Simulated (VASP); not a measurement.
# Nb2SnC (P6_3/mmc) in VASP: further runs

Runs on Nb2SnC. Level: PBEsol. Tasks: single point.

Everything below comes from runs of VASP 6.6.1. Logs are shortened: lines on timing, memory, paths and dates and some standing lists are left out, and cuts for length are marked.

## Step 1: The cell of the first run

The structure is hexagonal, space group P6_3/mmc (No. 194). The conventional cell has a = 3.216 Å, b = 3.216 Å, c = 13.488 Å, α = 90.00°, β = 90.00°, γ = 120.00°. Within 3.0 Å of Nb (site symmetry 3m) lie 3 C at 2.17 Å and 3 Nb at 2.92 Å and 3 Sn at 2.92 Å. Sn (site symmetry -6m2) has 6 Nb at 2.92 Å and 6 Sn at 3.22 Å and 6 C at 3.85 Å within 3.9 Å. C (site symmetry -3m) has 6 Nb at 2.17 Å within 2.9 Å.

## Step 2: Single point, PBEsol

INCAR reads:

```
PREC     = Accurate       # precision mode
ENCUT    = 520            # plane-wave cutoff, eV
EDIFF    = 1E-7           # SCF threshold, eV
ISMEAR   = 0              # smearing method
SIGMA    = 0.01           # smearing width, eV
LREAL    = False          # projectors in reciprocal space
LASPH    = True           # aspherical terms in the spheres
NELM     = 80             # most SCF steps
ALGO     = Normal         # electronic algorithm
ISIF     = 2              # what is computed and relaxed
LWAVE    = False          # write WAVECAR
LCHARG   = False          # write CHGCAR
GGA      = PS             # functional
NBANDS   = 54             # bands
```

KPOINTS reads:

```
Automatic mesh
0
Gamma
  9 9 2
```

POSCAR reads:

```
Nb2SnC
1.0
    3.2161869080      0.0000000000      0.0000000000
   -1.6080885561      2.7852963664      0.0000000000
    0.0000000000      0.0000000000     13.4875390923
Nb Sn C
4 2 2
Direct
    0.3333333333      0.6666666667      0.0833200000
    0.3333333333      0.6666666667      0.4166800000
    0.6666666667      0.3333333333      0.5833200000
    0.6666666667      0.3333333333      0.9166800000
    0.3333333333      0.6666666667      0.7500000000
    0.6666666667      0.3333333333      0.2500000000
    0.0000000000      0.0000000000      0.0000000000
    0.0000000000      0.0000000000      0.5000000000
```

Potentials or basis: VASP PAW PBE potentials, release 64 (Nb_sv, Sn_d, C).

Run with:

```
> cat potpaw_PBE.64/Nb_sv/POTCAR potpaw_PBE.64/Sn_d/POTCAR potpaw_PBE.64/C/POTCAR > POTCAR
> mpirun -np 1 vasp_std > vasp.out
```

OUTCAR:

```text
PREC = Accurate
   ENCUT = 520
   EDIFF = 1E-7
   ISMEAR = 0
   LREAL = False
   LASPH = True
   NELM = 80
   ISIF = 2
   GGA = PS

 ion  position               nearest neighbor table
   1  0.333  0.667  0.083-   7 2.17   7 2.17   7 2.17   4 2.92   4 2.92   4 2.92   6 2.92   6 2.92
                             6 2.92
   2  0.333  0.667  0.417-   8 2.17   8 2.17   8 2.17   3 2.92   3 2.92   3 2.92   6 2.92   6 2.92
                             6 2.92
   3  0.667  0.333  0.583-   8 2.17   8 2.17   8 2.17   2 2.92   2 2.92   2 2.92   5 2.92   5 2.92
                             5 2.92
   4  0.667  0.333  0.917-   7 2.17   7 2.17   7 2.17   1 2.92   1 2.92   1 2.92   5 2.92   5 2.92
                             5 2.92
   5  0.333  0.667  0.750-   3 2.92   4 2.92   3 2.92   4 2.92   3 2.92   4 2.92
   6  0.667  0.333  0.250-   1 2.92   2 2.92   1 2.92   2 2.92   1 2.92   2 2.92
   7  0.000  0.000  0.000-   1 2.17   4 2.17   4 2.17   1 2.17   4 2.17   1 2.17
   8  0.000  0.000  0.500-   2 2.17   3 2.17   3 2.17   2 2.17   3 2.17   2 2.17

  LATTYP: Found a hexagonal cell.
 ALAT       =     3.2161869080
 C/A-ratio  =     4.1936428069

  Lattice vectors:

 A1 = (   3.2161869080,   0.0000000000,   0.0000000000)
 A2 = (  -1.6080885561,   2.7852963664,   0.0000000000)
 A3 = (   0.0000000000,   0.0000000000,  13.4875390923)

Analysis of symmetry for initial positions (statically):
=====================================================================
 Subroutine PRICEL returns:
 Original cell was already a primitive cell.

 Routine SETGRP: Setting up the symmetry group for a
 hexagonal supercell.

 Subroutine GETGRP returns: Found 24 space group operations
 (whereof 12 operations were pure point group operations)
 out of a pool of 24 trial point group operations.

The static configuration has the point symmetry D_3d.
 The point group associated with its full space group is D_6h.

Analysis of symmetry for dynamics (positions and initial velocities):
=====================================================================
 Subroutine PRICEL returns:
 Original cell was already a primitive cell.

 Routine SETGRP: Setting up the symmetry group for a
 hexagonal supercell.

 Subroutine GETGRP returns: Found 24 space group operations
 (whereof 12 operations were pure point group operations)
 out of a pool of 24 trial point group operations.

The dynamic configuration has the point symmetry D_3d.
 The point group associated with its full space group is D_6h.

 Subroutine INISYM returns: Found 24 space group operations
 (whereof 12 operations are pure point group operations),
 and found     1 'primitive' translations

----------------------------------------------------------------------------------------

                                     Primitive cell

  volume of cell :     120.8218

  direct lattice vectors                    reciprocal lattice vectors
     3.216186908  0.000000000  0.000000000     0.310927203  0.179513564  0.000000000
    -1.608088556  2.785296366  0.000000000     0.000000000  0.359028221  0.000000000
     0.000000000  0.000000000 13.487539092     0.000000000  0.000000000  0.074142510

  length of vectors
     3.216186908  3.216181688 13.487539092     0.359027639  0.359028221  0.074142510

  position of ions in fractional coordinates (direct lattice)
     0.333333333  0.666666667  0.083320000
     0.333333333  0.666666667  0.416680000
     0.666666667  0.333333333  0.583320000
     0.666666667  0.333333333  0.916680000
     0.333333333  0.666666667  0.750000000
     0.666666667  0.333333333  0.250000000
     0.000000000  0.000000000  0.000000000
     0.000000000  0.000000000  0.500000000

  ion indices of the primitive-cell ions
   primitive index   ion index
                 1           1
                 2           2
                 3           3
                 4           4
                 5           5
                 6           6
                 7           7
                 8           8

----------------------------------------------------------------------------------------

 KPOINTS: Automatic mesh

Automatic generation of k-mesh.
 Grid dimensions read from file:
 generate k-points for:    9    9    2

 Generating k-lattice:

  Cartesian coordinates                     Fractional coordinates (reciprocal lattice)
     0.034547467  0.019945952  0.000000000     0.111111111 -0.000000000  0.000000000
     0.000000000  0.039892025  0.000000000     0.000000000  0.111111111  0.000000000
     0.000000000  0.000000000  0.037071255     0.000000000  0.000000000  0.500000000

  Length of vectors
     0.039891960  0.039892025  0.037071255

  Shift w.r.t. Gamma in fractional coordinates (k-lattice)
     0.000000000  0.000000000  0.000000000

 Subroutine IBZKPT returns following result:
 ===========================================

 Found     24 irreducible k-points:

 Following reciprocal coordinates:
            Coordinates               Weight
  0.000000  0.000000  0.000000      1.000000
  0.111111 -0.000000  0.000000      6.000000
  0.222222  0.000000  0.000000      6.000000
  0.333333 -0.000000  0.000000      6.000000
  0.444444  0.000000  0.000000      6.000000
  0.111111  0.111111  0.000000      6.000000
[... 16 lines left out ...]
  0.333333  0.222222  0.500000     12.000000
  0.333333  0.333333  0.500000      2.000000
   k-points           NKPTS =     24   k-points in BZ     NKDIM =     24   number of bands    NBANDS=     54
   number of dos      NEDOS =    301   number of ions     NIONS =      8
   total plane-waves  NPLWV =  57600
   dimension x,y,z NGX =    24 NGY =   24 NGZ =  100
   dimension x,y,z NGXF=    48 NGYF=   48 NGZF=  200
   ions per type =               4   2   2
   NGX,Y,Z   is equivalent  to a cutoff of  12.41, 12.41, 12.33 a.u.
   NGXF,Y,Z  is equivalent  to a cutoff of  24.81, 24.81, 24.65 a.u.
 SYSTEM =  unknown system
   PREC   = accura    normal or accurate (medium, high low for compatibility)
   ISTART =      0    job   : 0-new  1-cont  2-samecut
   ICHARG =      2    charge: 1-file 2-atom 10-const
   ISPIN  =      1    spin polarized calculation?
   LNONCOLLINEAR =      F non collinear calculations
   LSORBIT =      F    spin-orbit coupling
   LASPH  =      T    aspherical Exc in radial PAW
   ENCUT  =  520.0 eV  38.22 Ry    6.18 a.u.   5.98  5.98 25.08*2*pi/ulx,y,z
   NELM   =     80;   NELMIN=  2; NELMDL= -5     # of ELM steps
   EDIFF  = 0.1E-06   stopping-criterion for ELM
   LREAL  =      F    real-space projection
   EDIFFG = 0.1E-05   stopping-criterion for IOM
   NSW    =      0    number of steps for IOM
   IBRION =     -1    ionic relax: 0-MD 1-quasi-New 2-CG
   NFREE  =      0    steps in history (QN), initial steepest desc. (CG)
   ISIF   =      2    stress and relaxation
   ISYM   =      2    0-nonsym 1-usesym 2-fastsym
   POTIM  = 0.5000    time-step for ionic-motion
   TEBEG  =    0.0;   TEEND  =   0.0 temperature during run
   PSTRESS=    0.0 pullay stress
   NELECT =      88.0000    total number of electrons
   NUPDOWN=      -1.0000    fix difference up-down
   EMIN   =  10.00;   EMAX   =-10.00  energy-range for DOS
   EFERMI =   0.00;   METHOD = LEGACY
   ISMEAR =     0;   SIGMA  =   0.01  broadening in eV -4-tet -1-fermi 0-gaus
   EFERMI_NEDOS =   21; number of points for ismear=-14 and -15
   IALGO  =     38    algorithm
   IMIX   =      4    mixing-type and parameters
     AMIX     =   0.40;   BMIX     =  1.00
     AMIX_MAG =   1.60;   BMIX_MAG =  1.00
  volume/ion in A,a.u.               =      15.10       101.92
  Fermi-wavevector in a.u.,A,eV,Ry     =   1.472947  2.783467 29.518849  2.169574
  Thomas-Fermi vector in A             =   2.587900
   LORBIT       =      0    0 simple, 1 ext, 2 COOP (PROOUT), +10 PAW based schemes
   GGA     = PS    functional components
   LHFCALC =     F    Hartree Fock is set to
   AEXX    =    0.0000 exact exchange contribution
   IVDW    =     0    specifies the selected vdW correction
   LEPSILON=     F    determine dielectric tensor
   LRPA    =     F    only Hartree local field effects (RPA)
 non-spin polarized calculation
 Gauss-broadening in eV      SIGMA  =   0.01
  energy-cutoff  :      520.00
  volume of cell :      120.82
 maximum number of plane-waves:      3282
 NGX is ok and might be reduce to    24
   NGX = 11   NGY = 11   NGZ = 51

 number of electron      87.9999994 magnetization

 Free energy of the ion-electron system (eV)
  ---------------------------------------------------
  ext. energy  EPLUGINS =         0.00000000
  ---------------------------------------------------
  free energy    TOTEN  =       -75.76168997 eV

  energy without entropy =      -75.76167095  energy(sigma->0) =      -75.76168046

 E-fermi :  12.0166     XC(G=0): -12.6022

 val. band max:       11.9988929953   @ k =   0.1111   0.1111   0.0000
 cond. band min:      12.0359938913   @ k =   0.4444   0.1111   0.5000
 fundamental gap:      0.0371008961
 Fermi energy:        12.0166275589

 k-point     1 :       0.0000    0.0000    0.0000
  band No.  band energies     occupation
      1     -43.0566      2.00000
      2     -43.0563      2.00000
      3     -42.9176      2.00000
      4     -42.9174      2.00000
      5     -19.6284      2.00000
      6     -19.6176      2.00000
[... 46 lines left out ...]
     53      15.1672      0.00000
     54      15.2413      0.00000

 k-point     2 :       0.1111   -0.0000    0.0000
  band No.  band energies     occupation
      1     -43.0461      2.00000
      2     -43.0459      2.00000
      3     -42.9145      2.00000
      4     -42.9143      2.00000
      5     -19.6110      2.00000
      6     -19.6017      2.00000
[... 46 lines left out ...]
     53      15.8250      0.00000
     54      16.1054      0.00000
[... 1195 lines left out ...]
     53      15.4685      0.00000
     54      15.4704      0.00000

 k-point    24 :       0.3333    0.3333    0.5000
  band No.  band energies     occupation
      1     -42.9213      2.00000
      2     -42.9213      2.00000
      3     -42.9213      2.00000
      4     -42.9213      2.00000
      5     -19.4666      2.00000
      6     -19.4666      2.00000
[... 46 lines left out ...]
     53      15.4563      0.00000
     54      15.4583      0.00000

------------------------ aborting loop because EDIFF is reached ----------------------------------------

  FORCE on cell =-STRESS in cart. coord.  units (eV):
  Direction    XX          YY          ZZ          XY          YZ          ZX
  --------------------------------------------------------------------------------------
  -------------------------------------------------------------------------------------
  Total        3.6878080      3.6877996      5.8402843      0.0000065      0.0000000     -0.0000000
  in kB       48.9027723     48.9026599     77.4460301      0.0000860      0.0000000     -0.0000000
  external PRESSURE =      58.4171541 kB  Pullay stress =       0.0000000 kB

 VOLUME and BASIS-vectors are now :
 -----------------------------------------------------------------------------
  energy-cutoff  :      520.00
  volume of cell :      120.82
      direct lattice vectors                 reciprocal lattice vectors
     3.216186908  0.000000000  0.000000000     0.310927203  0.179513564  0.000000000
    -1.608088556  2.785296366  0.000000000     0.000000000  0.359028221  0.000000000
     0.000000000  0.000000000 13.487539092     0.000000000  0.000000000  0.074142510

 POSITION                                       TOTAL-FORCE (eV/Angst)
 -----------------------------------------------------------------------------------
      0.00000      1.85686      1.12378        -0.000000     -0.000000     -0.029311
      0.00000      1.85686      5.61999        -0.000000      0.000000      0.029311
      1.60810      0.92843      7.86755        -0.000000     -0.000000     -0.029311
      1.60810      0.92843     12.36376        -0.000000     -0.000000      0.029311
      0.00000      1.85686     10.11565         0.000000      0.000000      0.000000
      1.60810      0.92843      3.37188        -0.000000      0.000000      0.000000
      0.00000      0.00000      0.00000        -0.000000      0.000000      0.000000
      0.00000      0.00000      6.74377        -0.000000      0.000000      0.000000
 -----------------------------------------------------------------------------------
    total drift:                               -0.000000      0.000000     -0.000000

  FREE ENERGIE OF THE ION-ELECTRON SYSTEM (eV)
  ---------------------------------------------------
  free  energy   TOTEN  =       -75.7616899664 eV

  energy  without entropy=      -75.7616709506  energy(sigma->0) =      -75.76168046
```

It took 2.1 min on 1 thread of Intel Xeon Platinum 8488C (Sapphire Rapids), shared host; peak memory 0.29 GiB.

What came out:

```
Free energy            : -75.7617 eV
Pressure               : 5.8 GPa
Largest force          : 0.029 eV/Å
Band gap on the k mesh : zero (bands 44 and 45 overlap by 1.48 eV)
```

Forces on the atoms (eV/Å):
```
Nb   0.000  0.000 -0.029
Nb   0.000  0.000  0.029
Nb   0.000  0.000 -0.029
Nb   0.000  0.000  0.029
Sn   0.000  0.000  0.000
Sn   0.000  0.000  0.000
C    0.000  0.000  0.000
C    0.000  0.000  0.000
```

Stress tensor (GPa, compression positive):
```
4.89 0.00 0.00
0.00 4.89 0.00
0.00 0.00 7.74
```

Caveat: the cell stands under pressure; the PAW data sets were made with another functional, which shifts forces and pressure a little; spin-orbit coupling is left out, which moves the levels of the heavy elements.

[end of part 1 of 2]

The gap in the log of VASP goes by the Fermi energy; the results here count the filled bands.